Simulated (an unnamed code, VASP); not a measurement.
## C (Graphite 3R) in two plane-wave programs

Wanted: the spread between two codes on one cell, functional and k mesh. The cell is taken from a series of runs on this material, whose earlier steps may have relaxed, scaled, displaced or heated it; both programs get it as it stands.

Program: the unnamed code. Level of theory: plane waves, with VASP 6.6.1 beside it; PBEsol. Results are calculated unless marked as measured.

### Step 1. Set-up

It takes space group R-3m (No. 166, trigonal). The conventional cell has a = 2.459 Å, b = 2.459 Å, c = 10.789 Å, α = 90.00°, β = 90.00°, γ = 120.00°. C has 3 C at 1.42 Å nearest.

Structure file:

```xyz
2
Lattice="1.2295 0.7098 3.5964 -1.2295 0.7098 3.5964 0.0000 -1.4197 3.5964" Properties=species:S:1:pos:R:3 pbc="T T T"
C     0.0000    0.0000    8.9914
C     0.0000    0.0000    1.7979
```

### Step 2. VASP: zone-centre phonons, PBEsol

Second derivatives magnify differences that forces hide, and they need a tight electronic threshold.

Lines of VASP's logs that name or quote its potential files are left out.

File INCAR:

```
SYSTEM = C
PREC = Accurate
ENCUT = 600
EDIFF = 1E-08
NELM = 120
ISMEAR = 0
SIGMA = 0.01
LREAL = .FALSE.
ALGO = Normal
GGA = PS
NBANDS = 10
LORBIT = 11
LWAVE = .FALSE.
LCHARG = .FALSE.
ISIF = 2
IBRION = 8
LASPH = .TRUE.
GGA_COMPAT = .FALSE.
EFERMI = MIDGAP
KPAR = 2
```

File POSCAR:

```
C
1.0
    1.2294608041      0.7098295262      3.5964089999
   -1.2294608041      0.7098295262      3.5964089999
    0.0000000000     -1.4196590524      3.5964089999
C
2
Direct
    0.8333659260      0.8333659260      0.8333659260
    0.1666340740      0.1666340740      0.1666340740
```

File KPOINTS:

```
Automatic mesh
0
Gamma
15 15 15
0 0 0
```

PAW data sets: C (PBE family, release 64).

Started as:

```bash
mpirun -np 2 vasp_std
```

Numbers of over 12 decimals in the logs are rounded to 6 here.

What it wrote:

```text
[banner, memory and clock lines left out]
running    2 mpi-ranks, on    1 nodes
 distrk:  each k-point on    1 cores,    2 groups
 distr:  one band on    1 cores,    1 groups

 POSCAR found type information on POSCAR C
 POSCAR found :  1 types and       2 ions
|                                                                             |
|               ----> ADVICE to this user running VASP <----                  |
|                                                                             |
|     You enforced a specific xc type in the INCAR file but a different       |
|     [... a line on the potential file left out ...]
|     I HOPE YOU KNOW WHAT YOU ARE DOING!                                     |
|                                                                             |

 LDA part: xc-table for (Slater+PW92), standard interpolation
 POSCAR, INCAR and KPOINTS ok, starting setup
 FFT: planning ... GRIDC
 FFT: planning ... GRID_SOFT
 FFT: planning ... GRID
 WAVECAR not read
 entering main loop
       N       E                     dE             d eps       ncg     rms          rms(c)
DAV:   1     0.994550249802E+01    0.99455E+01   -0.49467E+03  7024   0.814E+02
DAV:   2    -0.197662539897E+02   -0.29712E+02   -0.28026E+02  9392   0.143E+02
DAV:   3    -0.205063437589E+02   -0.74009E+00   -0.73866E+00  8696   0.205E+01
DAV:   4    -0.205092809674E+02   -0.29372E-02   -0.29367E-02  8470   0.149E+00
DAV:   5    -0.205092918732E+02   -0.10906E-04   -0.10906E-04  8400   0.825E-02    0.639E+00
DAV:   6    -0.195882425928E+02    0.92105E+00   -0.83201E-01  7640   0.557E+00    0.369E+00
DAV:   7    -0.192912506838E+02    0.29699E+00   -0.92993E-01  7882   0.595E+00    0.965E-01
DAV:   8    -0.192941588153E+02   -0.29081E-02   -0.22018E-02  7744   0.101E+00    0.128E-01
DAV:   9    -0.192938872385E+02    0.27158E-03   -0.58600E-04  7946   0.163E-01    0.682E-02
DAV:  10    -0.192939683132E+02   -0.81075E-04   -0.22562E-04  7466   0.103E-01    0.315E-02
DAV:  11    -0.192939691317E+02   -0.81850E-06   -0.94911E-06  8668   0.191E-02    0.771E-03
DAV:  12    -0.192939698338E+02   -0.70207E-06   -0.95155E-07  7506   0.660E-03    0.129E-03
DAV:  13    -0.192939697682E+02    0.65530E-07   -0.11236E-07  8826   0.217E-03    0.742E-04
DAV:  14    -0.192939697671E+02    0.11009E-08   -0.27562E-09  5420   0.400E-04
   1 F= -.19293970E+02 E0= -.19293970E+02  d E =0.000000E+00
 Linear response reoptimize wavefunctions to high precision
DAV:   1    -0.192939697711E+02   -0.39944E-08   -0.14619E-09  8028   0.263E-04
DAV:   2    -0.192939697711E+02   -0.82991E-11   -0.18665E-11  3842   0.375E-05
 Linear response DOF=           2
 Linear response progress:
  Degree of freedom:   1/  2
       N       E                     dE             d eps       ncg     rms          rms(c)
RMM:   1    -0.128484653764E+00   -0.12848E+00   -0.12020E-03 77702   0.224E+00
RMM:   2    -0.118240199743E+00    0.10244E-01   -0.25486E-03 53236   0.430E-01    0.235E-01
RMM:   3    -0.118246861523E+00   -0.66618E-05   -0.48806E-04 52567   0.168E-01    0.127E-01
RMM:   4    -0.119218344367E+00   -0.97148E-03   -0.50596E-04 51822   0.166E-01    0.149E-02
RMM:   5    -0.119186692212E+00    0.31652E-04   -0.62363E-06 56656   0.198E-02    0.134E-03
RMM:   6    -0.119185613923E+00    0.10783E-05   -0.10377E-07 57244   0.177E-03    0.675E-04
RMM:   7    -0.119181163204E+00    0.44507E-05   -0.36137E-08 58466   0.451E-04    0.940E-05
RMM:   8    -0.119182081422E+00   -0.91822E-06   -0.63993E-08 57070   0.178E-04    0.229E-05
RMM:   9    -0.119181893671E+00    0.18775E-06   -0.19917E-07 60385   0.585E-05    0.302E-06
RMM:  10    -0.119181886729E+00    0.69420E-08   -0.12533E-07 62443   0.291E-05    0.840E-07
RMM:  11    -0.119181884166E+00    0.25630E-08   -0.26308E-09 52132   0.256E-05    0.141E-07
 first order change of Fermi-energy   0.21774E-05
 force on displaced ion       1 direction 1 : -54.831  -0.008   0.000
 Linear response progress:
  Degree of freedom:   2/  2
       N       E                     dE             d eps       ncg     rms          rms(c)
RMM:   1    -0.124292251405E+00   -0.12429E+00    0.61037E-02 13422   0.204E+00
RMM:   2    -0.124868562149E+00   -0.57631E-03   -0.12433E-03 10748   0.269E-01    0.186E-01
RMM:   3    -0.124726835555E+00    0.14173E-03   -0.35920E-04 10484   0.132E-01    0.960E-02
RMM:   4    -0.124955867884E+00   -0.22903E-03   -0.17319E-04 10498   0.943E-02    0.215E-02
RMM:   5    -0.124809539553E+00    0.14633E-03   -0.54936E-06 11359   0.174E-02    0.174E-03
RMM:   6    -0.124803416851E+00    0.61227E-05   -0.53930E-08 11819   0.177E-03    0.663E-04
RMM:   7    -0.124794783405E+00    0.86334E-05   -0.14429E-08 11375   0.843E-04    0.100E-04
RMM:   8    -0.124794962169E+00   -0.17876E-06   -0.26344E-09 12049   0.138E-04    0.603E-05
RMM:   9    -0.124795157069E+00   -0.19490E-06   -0.27933E-09 11549   0.147E-04    0.570E-06
RMM:  10    -0.124795148101E+00    0.89681E-08   -0.21711E-09 12375   0.293E-05    0.309E-06
 first order change of Fermi-energy   0.26041E-01
 force on displaced ion       1 direction 3 :   0.000   0.000 -16.713
 Linear response finished
```

Hardware: 2 MPI ranks of Intel Xeon Platinum 8375C at 2.90GHz (Ice Lake), shared host.

From OUTCAR (step 2):

```text
ion  position               nearest neighbor table
   1  0.833  0.833  0.833-   2 1.42   2 1.42   2 1.42
   2  0.167  0.167  0.167-   1 1.42   1 1.42   1 1.42

  LATTYP: Found a trigonal (rhomboedric) cell.
 ALAT       =     3.8664699041
 COS(alpha) =     0.7977772076

 Subroutine GETGRP returns: Found 12 space group operations
 (whereof 12 operations were pure point group operations)

The static configuration has the point symmetry D_3d.

 Found    344 irreducible k-points:

   k-points           NKPTS =    344   k-points in BZ     NKDIM =    344   number of bands    NBANDS=     10

   dimension x,y,z NGX =    32 NGY =   32 NGZ =   32
   dimension x,y,z NGXF=    64 NGYF=   64 NGZF=   64

   ENCUT  =  600.0 eV  44.10 Ry    6.64 a.u.   7.72  7.72  7.72*2*pi/ulx,y,z

   NELECT =       8.0000    total number of electrons

 k-points in reciprocal lattice and weights: Automatic mesh
   0.00000000  0.00000000  0.00000000       0.000
   0.06666667 -0.00000000 -0.00000000       0.002
   0.13333333 -0.00000000  0.00000000       0.002
   0.20000000  0.00000000  0.00000000       0.002
   0.26666667 -0.00000000  0.00000000       0.002
   0.33333333  0.00000000  0.00000000       0.002
   0.40000000 -0.00000000  0.00000000       0.002
   0.46666667  0.00000000  0.00000000       0.002
   0.06666667  0.06666667 -0.00000000       0.002
[...]
0.46666667  0.46666667  0.46666667       0.001
  -0.46666667  0.46666667  0.46666667       0.002

 average (electrostatic) potential at core
       1 -51.4130       2 -51.4130

  Total        0.0604170      0.0604170     -0.0336747      0.0000000     -0.0000000     -0.0000000
  in kB        5.1402050      5.1402050     -2.8650038      0.0000000     -0.0000000     -0.0000000
  external PRESSURE =       2.4718021 kB  Pullay stress =       0.0000000 kB

  energy-cutoff  :      600.00
  volume of cell :       18.83
      direct lattice vectors                 reciprocal lattice vectors
     1.229460804  0.709829526  3.596409000     0.406682343  0.234798160  0.092685046
    -1.229460804  0.709829526  3.596409000    -0.406682343  0.234798160  0.092685046
     0.000000000 -1.419659052  3.596409000     0.000000000 -0.469596320  0.092685046

 POSITION                                       TOTAL-FORCE (eV/Angst)
 -----------------------------------------------------------------------------------
      0.00000      0.00000      8.99137         0.000000     -0.000000      0.000090
      0.00000      0.00000      1.79785         0.000000      0.000000     -0.000090
 -----------------------------------------------------------------------------------
    total drift:                               -0.000000     -0.000000      0.000000

 Eigenvectors and eigenvalues of the dynamical matrix
 ----------------------------------------------------

   1 f  =   47.235832 THz   296.791486 2PiTHz 1575.617758 cm-1   195.351617 meV
             X         Y         Z           dx          dy          dz
      0.000000  0.000000  8.991374    -0.707107   -0.000000    0.000000
      0.000000  0.000000  1.797853     0.707107    0.000000    0.000000

   2 f  =   47.235832 THz   296.791486 2PiTHz 1575.617758 cm-1   195.351617 meV
             X         Y         Z           dx          dy          dz
      0.000000  0.000000  8.991374    -0.000000    0.707107   -0.000000
      0.000000  0.000000  1.797853     0.000000   -0.707107    0.000000

   3 f  =   26.079762 THz   163.863975 2PiTHz  869.927211 cm-1   107.857179 meV
             X         Y         Z           dx          dy          dz
      0.000000  0.000000  8.991374     0.000000   -0.000000   -0.707107
      0.000000  0.000000  1.797853     0.000000   -0.000000    0.707107

   4 f  =    0.000001 THz     0.000004 2PiTHz    0.000019 cm-1     0.000002 meV
             X         Y         Z           dx          dy          dz
      0.000000  0.000000  8.991374    -0.228481    0.663661    0.085737
      0.000000  0.000000  1.797853    -0.228481    0.663661    0.085737

   5 f/i=    0.000000 THz     0.000001 2PiTHz    0.000006 cm-1     0.000001 meV
             X         Y         Z           dx          dy          dz
      0.000000  0.000000  8.991374    -0.660024   -0.208566   -0.144459
      0.000000  0.000000  1.797853    -0.660024   -0.208566   -0.144459

   6 f/i=    0.000000 THz     0.000002 2PiTHz    0.000011 cm-1     0.000001 meV
             X         Y         Z           dx          dy          dz
      0.000000  0.000000  8.991374    -0.110295   -0.126706    0.686863
      0.000000  0.000000  1.797853    -0.110295   -0.126706    0.686863

 ELASTIC MODULI CONTR FROM IONIC RELAXATION (kBar)
 Direction    XX          YY          ZZ          XY          YZ          ZX
 --------------------------------------------------------------------------------
 XX        -239.8423    239.8378      0.0112      0.0000      0.0604      0.0000
 YY         239.8378   -239.8423      0.0112      0.0000     -0.0604      0.0000
 ZZ           0.0112      0.0112     -0.0564      0.0000      0.0000      0.0000
 XY           0.0000      0.0000      0.0000   -239.8401      0.0000     -0.5434
 YZ           0.0604     -0.0604      0.0000      0.0000     -0.0000      0.0000
 ZX           0.0000      0.0000      0.0000     -0.5434      0.0000     -0.0012
 --------------------------------------------------------------------------------
```

### Step 3. The unnamed code: zone-centre phonons, PBEsol

The unnamed code runs on its default PAW (the set named soft_2) files.

The same cell, functional and mesh now go to the unnamed code, which takes its cutoff from its data sets.

File input.yaml:

```yaml
crystal:
  lattice:
    - [1.2294608041, 0.7098295262, 3.5964089999]
    - [-1.2294608041, 0.7098295262, 3.5964089999]
    - [0.0, -1.4196590524, 3.5964089999]
  atoms:
    - { symbol: C, position: [0.833365926, 0.833365926, 0.833365926] }
    - { symbol: C, position: [0.166634074, 0.166634074, 0.166634074] }
kpoints:
  mp_grid: { grid: [15, 15, 15] }
hamiltonian:
  xc: pbesol
scf:
  occupations: { method: fixed }
output:
  eigenvalues: true
phonons:
  method: dfpt
```

Started as:

```bash
dft run input.yaml --threads 8 --pin off --max-ram 14336MiB --backend cpu --events-out ev --progress --plain --runs-dir out
```

What it wrote:

```text
Engine: dft, aarch64-unknown-linux-gnu
Pseudopotentials: kind: paw
Pseudopotential: C, paw, valence charge 4, recommended cutoff 420 eV (normal), C.paw
Functional definition: PBEsol
  exchange = pbesol_x
  correlation = pbesol_c
Crystal: 2 atoms, lattice volume = 18.832 Å³
Basis set: ecut = 420 eV, 367 PW (Γ), exchange–correlation on 54×54×54 points (8 copies of the dense FFT grid, shifted against one another)
Bands: 8, of which v1, the nominal top of the filled ones, is band 4 counted from 1 (3 counted from 0)
Symmetry: 12 space group operations
k-points: 904 of 3375 (irreducible under 2 space group operations, time reversal used)
Non-local potential: C, projectors of the file, l = 0: 2, l = 1: 2, l = 2: 1
PAW form: soft (Blöchl's): semilocal exchange-correlation on the pseudo side does not see the compensation charge
PAW frozen core: C, regenerated for the run's functional, and the local potential with it (the file was generated under x = pbe(κ = 0.804, μ = 0.219515), c = pbe(β = 0.066725))
PAW one-centre angular grid: C, 110 points (default); XC on 64 Gauss nodes
Initial density: superposition of atomic densities (neutral atoms: chi_scale 0, normalization atom), corrected by the library's trained network
Initial wavefunctions: pseudopotential atomic-orbital guess
Functional: x = pbesol(κ = 0.804, μ = 0.123457), c = pbesol(β = 0.046)
SCF iter   1: F=—  HF=-493.380871 eV  |F-HF|=—  |Δ(HF+E_count)|=         —  Δρ=3.45e-3  dr2=1.13e-3  ethr=1.77e-3  ⟨swp⟩=3.8  Hψ=40618  notcnv=0  defer=1376
preconditioner: auto → none  [insulator: Δε(μ)=0.441 eV  Ē_g=18.189 eV  n_scr=2 (ndim 8)  ℏωp=24.2 eV  f_vac=0.061  ε∞_Penn≈2.8]
SCF iter   2: F=—  HF=-493.381196 eV  |F-HF|=—  |Δ(HF+E_count)|=   3.26e-4  Δρ=1.56e-3  dr2=2.06e-4  ethr=1.41e-5  ⟨swp⟩=2.9  Hψ=19429  notcnv=0  defer=1801
SCF iter   3: F=—  HF=-493.381256 eV  |F-HF|=—  |Δ(HF+E_count)|=   5.95e-5  Δρ=1.89e-4  dr2=4.25e-6  ethr=2.58e-6  ⟨swp⟩=2.8  Hψ=12489  notcnv=0  defer=1770
SCF iter   4: F=—  HF=-493.381257 eV  |F-HF|=—  |Δ(HF+E_count)|=   1.17e-6  Δρ=5.71e-5  dr2=2.79e-7  ethr=5.31e-8  ⟨swp⟩=2.9  Hψ=10809  notcnv=0
SCF iter   5: F=—  HF=-493.381258 eV  |F-HF|=—  |Δ(HF+E_count)|=   1.16e-6  Δρ=9.14e-6  dr2=1.15e-8  ethr=3.49e-9  ⟨swp⟩=2.1  Hψ=10631  notcnv=0
SCF iter   6: F=—  HF=-493.381258 eV  |F-HF|=—  |Δ(HF+E_count)|=   1.49e-9  Δρ=2.92e-6  dr2=9.70e-10  ethr=1.44e-10  ⟨swp⟩=2.6  Hψ=10795  notcnv=0
SCF iter   7: F=-493.381258 eV  HF=-493.381258 eV  |F-HF|=1.03e-11  |Δ(HF+E_count)|=  3.62e-10  Δρ=3.66e-7  dr2=1.64e-11  ethr=1.25e-12  ⟨swp⟩=7.7  Hψ=40163  notcnv=0
SCF 1 converged in 7 iterations: F = -493.381258 eV  dr2 = 1.64e-11
  greatest PAW one-centre occupation: 0.672 electrons in one spin orbital (limit 2), on the C atom at site 1 (counted from 0), in its partial waves of l = 0
DFPT response loops at Γ: preconditioner auto → none (the input reference at scf.mixing.eps_inf says where Resta's filter doesn't serve); β = 0.50; Broyden in place of MSR1
SCF converged after 7 iterations
Free energy (F): -493.381258 eV
Harris-Foulkes:  -493.381258 eV  (|F-HF|=1.03e-11)
Internal energy: -493.381258 eV  (E = F + TS)
E sigma→0 (E₀):  -493.381258 eV
Fermi energy:    5.994054 eV
--- Per-component energies (eV) ---
  E_band       = -23.471433
  E_kinetic    = 181.615547
  E_local      = -343.996373  (includes V_loc(G=0)·N_el)
  E_nonlocal   = 54.835677
  E_hartree    = 108.127725
  E_xc         = -95.170732
  E_vxc        = -118.279669  (∫ρ·V_xc dr)
  E_paw        = -190.960805  (= ΣΔE_a)
  E_vpaw       = -13.902018  (= ΣTr[D̂ρ^β])
  E_aug_tail   = 0.000016  (compensation charges beyond the density's cutoff)
  E_ewald      = -207.874515
  E_core_change = 0.042201  (= ΣΔE_core)
  E_smearing   = -0.000000  (= −TS)
  E_closure    = -0.000000  (closes the sum)
  Σ components = -493.381258   (vs F -493.381258, Δ=0.00e0)
--- Band table (eV; the first three rows and the last of 904) ---
  k-point 0: bands = ["-13.4100", "-0.7570", "3.2295", "3.2295", "9.7724", "14.5954", "14.5954", "17.6997"]
  k-point 1: bands = ["-13.3030", "-0.6416", "2.8043", "3.0043", "9.9241", "14.6509", "15.0503", "17.3250"]
  k-point 2: bands = ["-12.9829", "-0.2976", "1.6726", "2.4335", "10.3784", "14.6845", "16.2917", "16.3008"]
  k-point 903: bands = ["-13.1291", "-2.0169", "2.7944", "2.9952", "14.6085", "15.0245", "15.1263", "17.4636"]
--- Phonons (Γ-DFPT): 2 representative perturbations + reference, on 904 of 3375 k-points (Σ response iterations 6) ---
  k mesh reduced under 2 symmetry operations, with k and −k counted as one. Each operation leaves every solved perturbation unchanged. A smaller set is not used because it would not reduce the number of displacements times k-points to solve
  ASR residual: 2.658e-4 → 0.000e0 eV/Å²; symmetrization residual: 5.249e-7 eV/Å²
  ASR residual per site (eV/Å²): 2.66e-4 2.66e-4
  Γ frequencies (cm⁻¹): 0.00 0.00 0.00 871.68 1573.85 1573.85
  non-analytic LO–TO correction: not included (Born effective charges unavailable; polar crystals: no LO–TO splitting at Γ)
```

Elapsed: 5.7 s, on 8 threads of Arm Neoverse V2, shared host; peak memory 0.65 GiB.

### Step 4. Differences

Known differences besides the potentials themselves: fixed occupations in the unnamed code, narrow Gaussian smearing in VASP; the cutoff is 420 eV in the unnamed code and 600 eV in VASP; the unnamed code makes its cores anew for this functional, VASP keeps those of its PBE data sets. Total energies have different zeros and are not compared.

Compared:

```csv
quantity,unnamed code,VASP,difference
optical mode 1 (cm⁻¹),871.7,869.9,+0.20 %
optical mode 2 to 3 (cm⁻¹),1573.8,1575.6,-0.11 %
```

Modes are paired by rising frequency, not by their patterns, so a pair may set unlike modes beside each other; they are those without the splitting of longitudinal modes.

### Step 5. Outcome

| Quantity | Value |
| --- | --- |
| r.m.s. difference of the optical zone-centre modes, each program's sorted by frequency (zone-centre phonons, PBEsol) | 1.8 cm⁻¹ |

**Reading.** The r.m.s. difference of the optical zone-centre modes, each program's sorted by frequency is 1.8 cm⁻¹ (zone-centre phonons, PBEsol). Such differences can come from data sets, numerical settings and the points named under the comparisons, not from the functional's error against experiment.

[Lines on the potential files, build, host, timing and source positions are cut from VASP's logs without a mark.]

[Logs are printed without paths, hosts, clocks, repeated set-up lines and the standing remarks that a program may print on its own settings, such as how far it seeks lower states.]

[Hosts, paths, dates, database ids (printed as entryN), source tags and the programs' standing remarks are cut or masked in the printed files.]

[VASP runs that did not converge can be left out without a line of their own.]
